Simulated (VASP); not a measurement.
# SiGe (P6_3mc) in VASP: a series of runs, part 3 of 3

VASP 6.6.1. The steps go on from the part before.

## (5) Single point, PBE

File INCAR:

```
  PREC = Accurate
  ENCUT = 460
  EDIFF = 1E-6
  ISMEAR = 1
  SIGMA = 0.15
  LREAL = Auto
  LASPH = True
  NELM = 100
  ALGO = Normal
  ISIF = 2
  LWAVE = False
  LCHARG = False
  GGA = PE
  NBANDS = 26
  ADDGRID = False
```

File KPOINTS:

```
Automatic mesh
0
Gamma
  10 10 6
```

File POSCAR:

```
SiGe
1.0
    3.9044512986      0.0000000000      0.0000000000
   -1.9522256493      3.3813540124      0.0000000000
    0.0000000000      0.0000000000      6.4507830000
Ge Si
2 2
Direct
    0.3333333333      0.6666666667      0.0003920000
    0.6666666667      0.3333333333      0.5003920000
    0.3333333333      0.6666666667      0.3746070000
    0.6666666667      0.3333333333      0.8746070000
```

Potentials or basis: VASP PAW PBE potentials, release 64 (Ge_d, Si).

Launch:

```console
cat potpaw_PBE.64/Ge_d/POTCAR potpaw_PBE.64/Si/POTCAR > POTCAR
mpirun -np 1 vasp_std > vasp.out
```

OUTCAR:

```text
PREC = Accurate
   ENCUT = 460
   EDIFF = 1E-6
   ISMEAR = 1
   LREAL = Auto
   LASPH = True
   NELM = 100
   ISIF = 2
   GGA = PE

 Found     56 irreducible k-points:

 Following reciprocal coordinates:
            Coordinates               Weight
  0.000000  0.000000  0.000000      1.000000
  0.100000  0.000000  0.000000      6.000000
  0.200000  0.000000  0.000000      6.000000
  0.300000 -0.000000  0.000000      6.000000
  0.400000 -0.000000  0.000000      6.000000
  0.500000 -0.000000  0.000000      3.000000
   k-points           NKPTS =     56   k-points in BZ     NKDIM =     56   number of bands    NBANDS=     26
   number of dos      NEDOS =    301   number of ions     NIONS =      4
   total plane-waves  NPLWV =  37632
   dimension x,y,z NGX =    28 NGY =   28 NGZ =   48
   dimension x,y,z NGXF=    56 NGYF=   56 NGZF=   96
   ions per type =               2   2
   NGX,Y,Z   is equivalent  to a cutoff of  11.92, 11.92, 12.37 a.u.
   NGXF,Y,Z  is equivalent  to a cutoff of  23.84, 23.84, 24.74 a.u.
 SYSTEM =  unknown system
   PREC   = accura    normal or accurate (medium, high low for compatibility)
   ISTART =      0    job   : 0-new  1-cont  2-samecut
   ICHARG =      2    charge: 1-file 2-atom 10-const
   ISPIN  =      1    spin polarized calculation?
   LNONCOLLINEAR =      F non collinear calculations
   LSORBIT =      F    spin-orbit coupling
   LASPH  =      T    aspherical Exc in radial PAW
   ENCUT  =  460.0 eV  33.81 Ry    5.81 a.u.   6.83  6.83 11.28*2*pi/ulx,y,z
   NELM   =    100;   NELMIN=  2; NELMDL= -5     # of ELM steps
   EDIFF  = 0.1E-05   stopping-criterion for ELM
   LREAL  =      T    real-space projection
   EDIFFG = 0.1E-04   stopping-criterion for IOM
   NSW    =      0    number of steps for IOM
   IBRION =     -1    ionic relax: 0-MD 1-quasi-New 2-CG
   NFREE  =      0    steps in history (QN), initial steepest desc. (CG)
   ISIF   =      2    stress and relaxation
   ISYM   =      2    0-nonsym 1-usesym 2-fastsym
   POTIM  = 0.5000    time-step for ionic-motion
   TEBEG  =    0.0;   TEEND  =   0.0 temperature during run
   PSTRESS=    0.0 pullay stress
   NELECT =      36.0000    total number of electrons
   NUPDOWN=      -1.0000    fix difference up-down
   EMIN   =  10.00;   EMAX   =-10.00  energy-range for DOS
   EFERMI =   0.00;   METHOD = LEGACY
   ISMEAR =     1;   SIGMA  =   0.15  broadening in eV -4-tet -1-fermi 0-gaus
   EFERMI_NEDOS =   21; number of points for ismear=-14 and -15
   IALGO  =     38    algorithm
   IMIX   =      4    mixing-type and parameters
     AMIX     =   0.40;   BMIX     =  1.00
     AMIX_MAG =   1.60;   BMIX_MAG =  1.00
  volume/ion in A,a.u.               =      21.29       143.68
  Fermi-wavevector in a.u.,A,eV,Ry     =   1.228631  2.321775 20.538443  1.509533
  Thomas-Fermi vector in A             =   2.363549
   LORBIT       =      0    0 simple, 1 ext, 2 COOP (PROOUT), +10 PAW based schemes
   GGA     = PE    functional components
   LHFCALC =     F    Hartree Fock is set to
   AEXX    =    0.0000 exact exchange contribution
   IVDW    =     0    specifies the selected vdW correction
   LEPSILON=     F    determine dielectric tensor
   LRPA    =     F    only Hartree local field effects (RPA)
 non-spin polarized calculation
 Methfessel and Paxton  Order N= 1 SIGMA  =   0.15
  energy-cutoff  :      460.00
  volume of cell :       85.17
 maximum number of plane-waves:      1926
 NGX is ok and might be reduce to    28
   NGX = 13   NGY = 13   NGZ = 23

 number of electron      35.9999974 magnetization

 Free energy of the ion-electron system (eV)
  ---------------------------------------------------
  ext. energy  EPLUGINS =         0.00000000
  ---------------------------------------------------
  free energy    TOTEN  =       -19.71676729 eV

  energy without entropy =      -19.71773744  energy(sigma->0) =      -19.71709068

 E-fermi :   5.9784     XC(G=0):  -9.6913

 val. band max:        5.6058711656   @ k =   0.0000   0.0000   0.0000
 cond. band min:       6.0614549699   @ k =   0.5000  -0.0000   0.0000
 fundamental gap:      0.4555838042
 Fermi energy:         5.9783744587

 k-point     1 :       0.0000    0.0000    0.0000
  band No.  band energies     occupation
      1     -18.9540      2.00000
      2     -18.9539      2.00000
      3     -18.9507      2.00000
      4     -18.9507      2.00000
      5     -18.9479      2.00000
      6     -18.9479      2.00000
[... 18 lines left out ...]
     25       9.9093      0.00000
     26      12.1869      0.00000

 k-point     2 :       0.1000    0.0000    0.0000
  band No.  band energies     occupation
      1     -18.9541      2.00000
      2     -18.9535      2.00000
      3     -18.9508      2.00000
      4     -18.9501      2.00000
      5     -18.9475      2.00000
      6     -18.9472      2.00000
[... 18 lines left out ...]
     25      10.3504      0.00000
     26      11.4246      0.00000

 k-point     3 :       0.2000    0.0000    0.0000
  band No.  band energies     occupation
      1     -18.9548      2.00000
      2     -18.9522      2.00000
      3     -18.9511      2.00000
      4     -18.9488      2.00000
      5     -18.9464      2.00000
      6     -18.9455      2.00000
[... 18 lines left out ...]
     25      11.3606      0.00000
     26      11.4548      0.00000

 k-point     4 :       0.3000   -0.0000    0.0000
  band No.  band energies     occupation
      1     -18.9561      2.00000
      2     -18.9522      2.00000
      3     -18.9502      2.00000
      4     -18.9475      2.00000
      5     -18.9447      2.00000
      6     -18.9437      2.00000
[... 18 lines left out ...]
     25      12.2899      0.00000
     26      12.7699      0.00000

 k-point     5 :       0.4000   -0.0000    0.0000
  band No.  band energies     occupation
      1     -18.9572      2.00000
      2     -18.9528      2.00000
      3     -18.9489      2.00000
      4     -18.9466      2.00000
      5     -18.9432      2.00000
      6     -18.9422      2.00000
[... 18 lines left out ...]
     25      12.4421      0.00000
     26      13.5483      0.00000

 k-point     6 :       0.5000   -0.0000    0.0000
  band No.  band energies     occupation
      1     -18.9576      2.00000
      2     -18.9531      2.00000
      3     -18.9484      2.00000
      4     -18.9463      2.00000
      5     -18.9426      2.00000
      6     -18.9417      2.00000
[... 18 lines left out ...]
     25      12.5926      0.00000
     26      13.7251      0.00000

 [... further k-points ...]

------------------------ aborting loop because EDIFF is reached ----------------------------------------

  FORCE on cell =-STRESS in cart. coord.  units (eV):
  Direction    XX          YY          ZZ          XY          YZ          ZX
  --------------------------------------------------------------------------------------
  -------------------------------------------------------------------------------------
  Total        1.1136339      1.1136339      1.0967362      0.0000000      0.0000000      0.0000000
  in kB       20.9502857     20.9502857     20.6323961      0.0000000      0.0000000      0.0000000
  external PRESSURE =      20.8443225 kB  Pullay stress =       0.0000000 kB

 VOLUME and BASIS-vectors are now :
 -----------------------------------------------------------------------------
  energy-cutoff  :      460.00
  volume of cell :       85.17
      direct lattice vectors                 reciprocal lattice vectors
     3.904451299  0.000000000  0.000000000     0.256117934  0.147869758  0.000000000
    -1.952225649  3.381354012  0.000000000     0.000000000  0.295739516  0.000000000
     0.000000000  0.000000000  6.450783000     0.000000000  0.000000000  0.155019941

 POSITION                                       TOTAL-FORCE (eV/Angst)
 -----------------------------------------------------------------------------------
     -0.00000      2.25424      0.00253         0.000000     -0.000000      0.014661
      1.95223      1.12712      3.22792        -0.000000      0.000000      0.014661
     -0.00000      2.25424      2.41651         0.000000      0.000000     -0.014661
      1.95223      1.12712      5.64190         0.000000     -0.000000     -0.014661
 -----------------------------------------------------------------------------------
    total drift:                               -0.000000     -0.000000      0.007483

  FREE ENERGIE OF THE ION-ELECTRON SYSTEM (eV)
  ---------------------------------------------------
  free  energy   TOTEN  =       -19.7167672949 eV

  energy  without entropy=      -19.7177374434  energy(sigma->0) =      -19.71709068
```

OSZICAR:

```text
N       E                     dE             d eps       ncg     rms          rms(c)
DAV:   1     0.253020367750E+03    0.25302E+03   -0.16603E+04  3368   0.278E+03
DAV:   2     0.204103516663E+02   -0.23261E+03   -0.22403E+03  2944   0.594E+02
DAV:   3    -0.184507316513E+02   -0.38861E+02   -0.38452E+02  3602   0.148E+02
DAV:   4    -0.199436175073E+02   -0.14929E+01   -0.14907E+01  3410   0.321E+01
DAV:   5    -0.199746180013E+02   -0.31000E-01   -0.30994E-01  3572   0.517E+00    0.568E+00
DAV:   6    -0.197997221612E+02    0.17490E+00   -0.85832E-02  3324   0.194E+00    0.341E+00
DAV:   7    -0.197131670892E+02    0.86555E-01   -0.15584E-01  3212   0.233E+00    0.214E-01
DAV:   8    -0.197159476377E+02   -0.27805E-02   -0.15048E-02  3442   0.116E+00    0.107E-01
DAV:   9    -0.197165354439E+02   -0.58781E-03   -0.66776E-04  3460   0.238E-01    0.719E-02
DAV:  10    -0.197167352869E+02   -0.19984E-03   -0.17897E-04  3700   0.805E-02    0.193E-02
DAV:  11    -0.197167640685E+02   -0.28782E-04   -0.39763E-05  3470   0.528E-02    0.689E-03
DAV:  12    -0.197167669518E+02   -0.28832E-05   -0.30488E-06  2816   0.871E-03    0.182E-03
DAV:  13    -0.197167672949E+02   -0.34311E-06   -0.64317E-07  2472   0.586E-03
   1 F= -.19716767E+02 E0= -.19717091E+02  d E =0.970149E-03
```

stdout:

```text
POSCAR found type information on POSCAR GeSi
 POSCAR found :  2 types and       4 ions
 scaLAPACK will be used
 -----------------------------------------------------------------------------
|                                                                             |
|                                                                             |
|     You have a (more or less) 'small supercell' and for smaller cells       |
|     it is recommended to use the reciprocal-space projection scheme!        |
|     The real-space optimization is not efficient for small cells and it     |
|     is also less accurate ...                                               |
|     Therefore, set LREAL=.FALSE. in the INCAR file.                         |
|                                                                             |
 -----------------------------------------------------------------------------

 LDA part: xc-table for (Slater+PW92), standard interpolation
 POSCAR, INCAR and KPOINTS ok, starting setup
 FFT: planning ... GRIDC
 FFT: planning ... GRID_SOFT
 FFT: planning ... GRID
 WAVECAR not read
 entering main loop
```

Run time: 84 s. Hardware: 1 thread of AMD EPYC 9R45 (Zen 5), shared host; peak memory 0.18 GiB.

The run converged, but some of its settings lie outside the range that counts as converged, so its numbers aren't taken as properties of the crystal.

Results:

```yaml
Free_energy: -19.7168 eV
Pressure: 2.1 GPa
Largest_force: 0.015 eV/Å
Band_gap_on_the_k_mesh: 0.46 eV, indirect (least direct gap 0.47 eV)
```

## (6) For comparison

An earlier run on the cell as given: functional PBEsol; potentials or basis VASP PAW PBE potentials, release 64 (Ge_d, Si); cutoff 520 eV; k mesh 8 × 8 × 4; occupations fermi-dirac, width 0.05 eV; no spin polarisation.

- Pressure: -0.3 GPa
- Largest force: 0.010 eV/Å
- Band gap on the k mesh: 0.35 eV, indirect (least direct gap 0.40 eV)
